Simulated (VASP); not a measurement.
## Li2O: lattice, stiffness and zone-centre modes

What lattice, stiffness and vibrations does Li2O have at one level of theory? The starting structure is a measured crystal structure from the Crystallography Open Database. All runs use LDA.

Method: Kohn-Sham DFT with plane waves and PAW; LDA, in VASP 6.6.1.

### 1. Starting point

It takes space group Fm-3m (No. 225, cubic). Conventional cell: a = 4.620 Å, b = 4.620 Å, c = 4.620 Å, α = 90.00°, β = 90.00°, γ = 90.00°. Nearest to O lie 8 Li at 2.00 Å. Li has 4 O at 2.00 Å nearest. Farther neighbours and most contacts between anions are not listed.

### 2. Relaxation

This run starts from the cell of an earlier relaxation, which isn't shown; the restart sets up the plane waves anew.

File INCAR:

```
SYSTEM = Li2O
PREC = Accurate
ENCUT = 700
EDIFF = 1E-07
NELM = 100
ISMEAR = 0
SIGMA = 0.03
LREAL = .FALSE.
ALGO = Normal
GGA = CA
NBANDS = 12
LORBIT = 11
LWAVE = .FALSE.
LCHARG = .FALSE.
KPAR = 4
IBRION = 2
NSW = 50
ISIF = 3
EDIFFG = -0.002
```

File POSCAR:

```
Li2O
1.0
    0.0000000000      2.2424148269      2.2424148269
    2.2424148269      0.0000000000      2.2424148269
    2.2424148269      2.2424148269      0.0000000000
O Li
1 2
Direct
    0.0000000000      0.0000000000      0.0000000000
    0.7500000000      0.7500000000      0.7500000000
    0.2500000000      0.2500000000      0.2500000000
```

File KPOINTS:

```
Automatic mesh
0
Gamma
8 8 8
0 0 0
```

The projector-augmented-wave data sets are O and Li_sv (LDA family, release 64).

Command:

```bash
$ mpirun -np 4 vasp_std
```

The program printed:

```text
[banner, memory and clock lines left out]
running    4 mpi-ranks, on    1 nodes
 distrk:  each k-point on    1 cores,    4 groups
 distr:  one band on    1 cores,    1 groups

 POSCAR found type information on POSCAR O Li
 POSCAR found :  2 types and       3 ions
 LDA part: xc-table for (Slater(with rela. corr.)+CA(PZ))
 , standard interpolation
 POSCAR, INCAR and KPOINTS ok, starting setup
 FFT: planning ... GRIDC
 FFT: planning ... GRID_SOFT
 FFT: planning ... GRID
 WAVECAR not read
 entering main loop
       N       E                     dE             d eps       ncg     rms          rms(c)
DAV:   1     0.560179761097E+02    0.56018E+02   -0.70901E+03   696   0.131E+03
DAV:   2    -0.116655378566E+02   -0.67684E+02   -0.64521E+02   828   0.276E+02
DAV:   3    -0.174714714993E+02   -0.58059E+01   -0.57591E+01  1296   0.604E+01
DAV:   4    -0.175095899371E+02   -0.38118E-01   -0.38111E-01   844   0.663E+00
DAV:   5    -0.175098117164E+02   -0.22178E-03   -0.22178E-03   952   0.418E-01    0.729E+00
DAV:   6    -0.158349229206E+02    0.16749E+01   -0.81056E+00   716   0.162E+01    0.275E+00
DAV:   7    -0.157828629987E+02    0.52060E-01   -0.19085E-01   816   0.330E+00    0.144E+00
DAV:   8    -0.157593269920E+02    0.23536E-01   -0.65697E-02   888   0.242E+00    0.362E-01
DAV:   9    -0.157579769887E+02    0.13500E-02   -0.55711E-03   804   0.674E-01    0.101E-01
DAV:  10    -0.157580753792E+02   -0.98390E-04   -0.27908E-04   808   0.154E-01    0.370E-02
DAV:  11    -0.157580581454E+02    0.17234E-04   -0.26856E-05   796   0.618E-02    0.808E-03
DAV:  12    -0.157580579142E+02    0.23113E-06   -0.31318E-06   944   0.196E-02    0.365E-03
DAV:  13    -0.157580578115E+02    0.10276E-06   -0.11920E-06   804   0.982E-03    0.943E-04
DAV:  14    -0.157580578089E+02    0.25959E-08   -0.15328E-08   408   0.135E-03
   1 F= -.15758058E+02 E0= -.15758058E+02  d E =-.157581E+02
 curvature:   0.00 expect dE= 0.000E+00 dE for cont linesearch  0.000E+00
 trial: gam= 0.00000 g(F)=  0.187E-49 g(S)=  0.528E-06 ort = 0.000E+00 (trialstep = 0.100E+01)
 search vector abs. value=  0.528E-06
 reached required accuracy - stopping structural energy minimisation
```

Elapsed: 5.4 s, on 4 MPI ranks of AMD EPYC 7R43, shared host; peak memory 0.39 GiB; 19 s of CPU time.

Lines that name or quote the potential files are left out of all logs, and their timing lines are given in words.

From OUTCAR (step 2):

```text
ion  position               nearest neighbor table
   1  0.000  0.000  0.000-   2 1.94   2 1.94   2 1.94   2 1.94   3 1.94   3 1.94   3 1.94   3 1.94

  LATTYP: Found a face centered cubic cell.
 ALAT       =     4.4848296538

 Subroutine GETGRP returns: Found 48 space group operations
 (whereof 48 operations were pure point group operations)

The static configuration has the point symmetry O_h .

 Found     29 irreducible k-points:

   k-points           NKPTS =     29   k-points in BZ     NKDIM =     29   number of bands    NBANDS=     12

   dimension x,y,z NGX =    28 NGY =   28 NGZ =   28
   dimension x,y,z NGXF=    56 NGYF=   56 NGZF=   56

   ENCUT  =  700.0 eV  51.45 Ry    7.17 a.u.   6.84  6.84  6.84*2*pi/ulx,y,z

   NELECT =      12.0000    total number of electrons

 k-points in reciprocal lattice and weights: Automatic mesh
   0.00000000  0.00000000  0.00000000       0.002
   0.12500000  0.00000000  0.00000000       0.016
   0.25000000  0.00000000  0.00000000       0.016
   0.37500000  0.00000000  0.00000000       0.016
   0.50000000  0.00000000  0.00000000       0.008
   0.12500000  0.12500000  0.00000000       0.012
   0.25000000  0.12500000  0.00000000       0.047
   0.37500000  0.12500000  0.00000000       0.047
   0.50000000  0.12500000  0.00000000       0.047
[...]
-0.37500000  0.50000000  0.12500000       0.023
  -0.25000000  0.50000000  0.25000000       0.012

 average (electrostatic) potential at core
       1 -71.5833       2 -62.6030       3 -62.6030

 E-fermi :   1.8326

 k-point     1 :       0.0000    0.0000    0.0000
  band No.  band energies     occupation
    ...
      2     -39.6148      2.00000
      3     -13.5967      2.00000
      4       1.6462      2.00000
      5       1.6462      2.00000
      6       1.6462      2.00000
      7       7.5811      0.00000
      8      13.7270      0.00000
      9      13.7270      0.00000
     10      13.7270      0.00000
     11      21.3065      0.00000
    ...

 k-point     2 :       0.1250    0.0000    0.0000
  band No.  band energies     occupation
    ...
      2     -39.6301      2.00000
      3     -13.5677      2.00000
      4       1.0963      2.00000
      5       1.5623      2.00000
      6       1.5623      2.00000
      7       7.9697      0.00000
      8      13.8337      0.00000
      9      13.9691      0.00000
     10      13.9691      0.00000
     11      19.8527      0.00000
    ...

 k-point     3 :       0.2500    0.0000    0.0000
  band No.  band energies     occupation
    ...
      2     -39.6754      2.00000
      3     -13.4928      2.00000
      4      -0.0402      2.00000
      5       1.3730      2.00000
      6       1.3730      2.00000
      7       8.9271      0.00000
      8      13.8077      0.00000
      9      14.2652      0.00000
     10      14.2652      0.00000
     11      18.9576      0.00000
    ...

  Total        0.0033079      0.0033079      0.0033079      0.0000000      0.0000000      0.0000000
  in kB        0.2350123      0.2350123      0.2350123      0.0000000      0.0000000      0.0000000
  external PRESSURE =       0.2350123 kB  Pullay stress =       0.0000000 kB

  energy-cutoff  :      700.00
  volume of cell :       22.55
      direct lattice vectors                 reciprocal lattice vectors
     0.000000000  2.242414827  2.242414827    -0.222973909  0.222973909  0.222973909
     2.242414827  0.000000000  2.242414827     0.222973909 -0.222973909  0.222973909
     2.242414827  2.242414827  0.000000000     0.222973909  0.222973909 -0.222973909

 POSITION                                       TOTAL-FORCE (eV/Angst)
 -----------------------------------------------------------------------------------
      0.00000      0.00000      0.00000        -0.000000     -0.000000     -0.000000
      3.36362      3.36362      3.36362         0.000000      0.000000      0.000000
      1.12121      1.12121      1.12121        -0.000000     -0.000000     -0.000000
 -----------------------------------------------------------------------------------
    total drift:                                0.000000      0.000000      0.000000

  FREE ENERGIE OF THE ION-ELECTRON SYSTEM (eV)
  ---------------------------------------------------
  free  energy   TOTEN  =       -15.7580578089 eV

  energy  without entropy=      -15.7580578089  energy(sigma->0) =      -15.75805781

 reached required accuracy - stopping structural energy minimisation

 total charge
# of ion       s       p       d       tot
------------------------------------------
    1        1.519   3.518   0.000   5.037
    2        2.043   0.124   0.000   2.166
    3        2.043   0.124   0.000   2.166
--------------------------------------------------
tot          5.604   3.765   0.000   9.370

[... 3 further parts left out ...]
```

The run keeps the 48 symmetry operations of its start, so it cannot find a distortion of lower symmetry.

The relaxed cell holds 7.517 Å³ an atom, with a = 4.485 Å (-2.9 % against the database cell). Pressures at 0.985 and 1.015 times this volume, from two more relaxations that aren't shown, give a bulk modulus of 95.5 GPa.

### 3. Elastic constants

File INCAR:

```
SYSTEM = Li2O
PREC = Accurate
ENCUT = 1000
EDIFF = 1E-08
NELM = 100
ISMEAR = 0
SIGMA = 0.03
LREAL = .FALSE.
ALGO = Normal
GGA = CA
NBANDS = 12
LORBIT = 11
LWAVE = .FALSE.
LCHARG = .FALSE.
KPAR = 4
IBRION = 6
NFREE = 2
POTIM = 0.015
ISIF = 3
NSW = 1
```

POSCAR is that of step 2.

File KPOINTS:

```
Automatic mesh
0
Gamma
10 10 10
0 0 0
```

Command:

```bash
$ mpirun -np 4 vasp_std
```

The program printed:

```text
[... set-up lines as in an earlier step ...]
 entering main loop
       N       E                     dE             d eps       ncg     rms          rms(c)
DAV:   1     0.668820379111E+02    0.66882E+02   -0.87764E+03  1128   0.171E+03
DAV:   2    -0.113149918455E+02   -0.78197E+02   -0.74471E+02  1308   0.322E+02
DAV:   3    -0.173459434223E+02   -0.60310E+01   -0.59670E+01  1984   0.675E+01
DAV:   4    -0.175094590992E+02   -0.16352E+00   -0.16338E+00  1368   0.106E+01
[...]
DAV:  12    -0.157614331764E+02    0.14795E-06   -0.30532E-06  1532   0.200E-02    0.368E-03
DAV:  13    -0.157614330748E+02    0.10157E-06   -0.11924E-06  1372   0.101E-02    0.954E-04
DAV:  14    -0.157614330720E+02    0.28067E-08   -0.16530E-08  1204   0.134E-03
   1 F= -.15761433E+02 E0= -.15761433E+02  d E =-.254047E-37
[... from here on, the cycles between the ionic steps are left out ...]
   2 F= -.15759048E+02 E0= -.15759048E+02  d E =-.432044E-14
   3 F= -.15756455E+02 E0= -.15756455E+02  d E =-.876025E-22
   4 F= -.15759048E+02 E0= -.15759048E+02  d E =-.435167E-14
   5 F= -.15756455E+02 E0= -.15756455E+02  d E =-.876757E-22
   6 F= -.15759048E+02 E0= -.15759048E+02  d E =-.428082E-14
   7 F= -.15756455E+02 E0= -.15756455E+02  d E =-.874687E-22
   8 F= -.15760327E+02 E0= -.15760327E+02  d E =-.268996E-33
   9 F= -.15760327E+02 E0= -.15760327E+02  d E =-.263641E-33
  10 F= -.15760327E+02 E0= -.15760327E+02  d E =-.266043E-33
  11 F= -.15760327E+02 E0= -.15760327E+02  d E =-.264884E-33
  12 F= -.15760327E+02 E0= -.15760327E+02  d E =-.265898E-33
  13 F= -.15760327E+02 E0= -.15760327E+02  d E =-.265207E-33
  14 F= -.15760706E+02 E0= -.15760706E+02  d E =-.629323E-38
  15 F= -.15760706E+02 E0= -.15760706E+02  d E =-.622435E-38
  16 F= -.15760791E+02 E0= -.15760791E+02  d E =-.503808E-34
  17 F= -.15760791E+02 E0= -.15760791E+02  d E =-.509786E-34
 Finite differences progress:
  Degree of freedom:   8/  8
  Displacement:        2/  2
  Total:              16/ 16
```

The job ended after 8.1 min (4 MPI ranks; peak memory 1.5 GiB; 32 min of CPU time).

OUTCAR, selected parts (step 3):

```text
  Total        0.0849554      0.0838377      0.0838377      0.0000000     -0.0120615      0.0000000
  in kB        6.0356467      5.9562354      5.9562354      0.0000000     -0.8569060      0.0000000
  external PRESSURE =       5.9827059 kB  Pullay stress =       0.0000000 kB

 POSITION                                       TOTAL-FORCE (eV/Angst)
 -----------------------------------------------------------------------------------
      0.00000      0.00000      0.00000        -0.048433      0.000000      0.000000
      3.34862      3.36362      3.36362         0.085605      0.000000      0.000000
      1.12121      1.12121      1.12121        -0.037172      0.000000      0.000000
 -----------------------------------------------------------------------------------
    total drift:                               -0.000029     -0.000000     -0.000000

  FREE ENERGIE OF THE ION-ELECTRON SYSTEM (eV)
  ---------------------------------------------------
  free  energy   TOTEN  =       -15.7607914094 eV

  energy  without entropy=      -15.7607914094  energy(sigma->0) =      -15.76079141

[... 3 further parts left out ...]
[key lines of the parts left out:]
E-fermi :   1.9063
```

The last energy, forces and stress in OUTCAR belong to the last displaced cell, not to that of POSCAR.

The elastic tensor has C11 = 231.9, C12 = 27.6, C44 = 68.8 GPa; its Hill averages are a bulk modulus of 95.7 and a shear modulus of 80.7 GPa.

### 4. Modes of the relaxed cell

File INCAR:

```
SYSTEM = Li2O
PREC = Accurate
ENCUT = 700
EDIFF = 1E-08
NELM = 100
ISMEAR = 0
SIGMA = 0.03
LREAL = .FALSE.
ALGO = Normal
GGA = CA
NBANDS = 12
LORBIT = 11
LWAVE = .FALSE.
LCHARG = .FALSE.
KPAR = 4
IBRION = 8
LEPSILON = .TRUE.
LPEAD = .TRUE.
ISIF = 2
```

POSCAR is that of step 3.

File KPOINTS:

```
Automatic mesh
0
Gamma
16 16 16
0 0 0
```

Command:

```bash
$ mpirun -np 4 vasp_std
```

The program printed:

```text
[... set-up lines as in an earlier step ...]
 entering main loop
       N       E                     dE             d eps       ncg     rms          rms(c)
DAV:   1     0.500424730242E+02    0.50042E+02   -0.70762E+03  3480   0.132E+03
DAV:   2    -0.116504538275E+02   -0.61693E+02   -0.58884E+02  4100   0.264E+02
DAV:   3    -0.174173238723E+02   -0.57669E+01   -0.57149E+01  6356   0.601E+01
DAV:   4    -0.175091141222E+02   -0.91790E-01   -0.91753E-01  4164   0.813E+00
[...]
DAV:  12    -0.157580693086E+02    0.25691E-06   -0.30402E-06  4672   0.196E-02    0.356E-03
DAV:  13    -0.157580692215E+02    0.87097E-07   -0.12285E-06  4208   0.997E-03    0.963E-04
DAV:  14    -0.157580692191E+02    0.24602E-08   -0.16416E-08  3824   0.133E-03
   1 F= -.15758069E+02 E0= -.15758069E+02  d E =-.141182E-17
 Linear response reoptimize wavefunctions to high precision
DAV:   1    -0.157580692098E+02    0.92460E-08   -0.15939E-08  5240   0.101E-03
DAV:   2    -0.157580692099E+02   -0.50591E-10   -0.50206E-10  2704   0.255E-04
 Linear response to external field (no local field effect), progress :
[...]
RMM:  12    -0.355622400823E+00   -0.63451E-08    0.61225E-09 20520   0.879E-05    0.150E-06
 first order change of Fermi-energy   0.19742E-01
 force on displaced ion       1 direction 1 :  -6.538   0.000   0.000
 Born effective charge ion    1 direction 1 :  -1.771   0.000   0.000
 Linear response progress:
  Degree of freedom:   2/  2
       N       E                     dE             d eps       ncg     rms          rms(c)
RMM:   1    -0.185440342620E+00   -0.18544E+00    0.30321E+00 18629   0.218E+01
RMM:   2    -0.190062437823E+00   -0.46221E-02   -0.23403E-02 27223   0.143E+00    0.405E-02
RMM:   3    -0.190183105808E+00   -0.12067E-03   -0.22475E-03 35828   0.334E-01    0.218E-02
RMM:   4    -0.190293149621E+00   -0.11004E-03   -0.48091E-04 36826   0.132E-01    0.367E-03
[...]
RMM:  17    -0.190384242746E+00    0.54477E-08    0.26248E-05 34688   0.248E-03    0.523E-05
RMM:  18    -0.190384521797E+00   -0.27905E-06    0.26861E-05 33441   0.231E-03    0.484E-05
RMM:  19    -0.190384882747E+00   -0.36095E-06    0.24759E-05 33854   0.217E-03    0.449E-05
 first order change of Fermi-energy  -0.76549E+00
 force on displaced ion       2 direction 1 :  -5.767  -0.000  -0.000
 Born effective charge ion    2 direction 1 :   0.885   0.000   0.000
 Born effective charges drift removed
 Linear response finished
```

Wall time 9.3 min (4 MPI ranks); peak memory 4 GiB.

Parts of OUTCAR (step 4):

```text
  Total        0.0031107      0.0031107      0.0031107      0.0000000      0.0000000     -0.0000000
  in kB        0.2210019      0.2210019      0.2210019      0.0000000      0.0000000     -0.0000000
  external PRESSURE =       0.2210019 kB  Pullay stress =       0.0000000 kB

 POSITION                                       TOTAL-FORCE (eV/Angst)
 -----------------------------------------------------------------------------------
      0.00000      0.00000      0.00000        -0.000000      0.000000      0.000000
      3.36362      3.36362      3.36362        -0.000000      0.000000      0.000000
      1.12121      1.12121      1.12121         0.000000     -0.000000     -0.000000
 -----------------------------------------------------------------------------------
    total drift:                                0.000000      0.000000      0.000000

 MACROSCOPIC STATIC DIELECTRIC TENSOR (including local field effects in DFT)
 ------------------------------------------------------
           2.907741     0.000000    -0.000000
           0.000000     2.907741     0.000000
           0.000000    -0.000000     2.907741
 ------------------------------------------------------

 MACROSCOPIC STATIC DIELECTRIC TENSOR IONIC CONTRIBUTION
 ------------------------------------------------------
           3.846732     0.000000    -0.000000
           0.000000     3.846732    -0.000000
          -0.000000    -0.000000     3.846732
 ------------------------------------------------------

[... 1 part as in an earlier step ...]

[... 1 further part left out ...]
```

The zone-centre modes at 7.517 Å³ an atom are T2g 566.0, T1u 488.0 cm⁻¹.

[end of part 1 of 2]

[Lines on the potential files, build, host, timing and source positions are cut from VASP's logs without a mark.]

[Logs are printed without paths, hosts, clocks, repeated set-up lines and the standing remarks that a program may print on its own settings, such as how far it seeks lower states.]

[Hosts, paths, dates, database ids (printed as entryN), source tags and the programs' standing remarks are cut or masked in the printed files.]
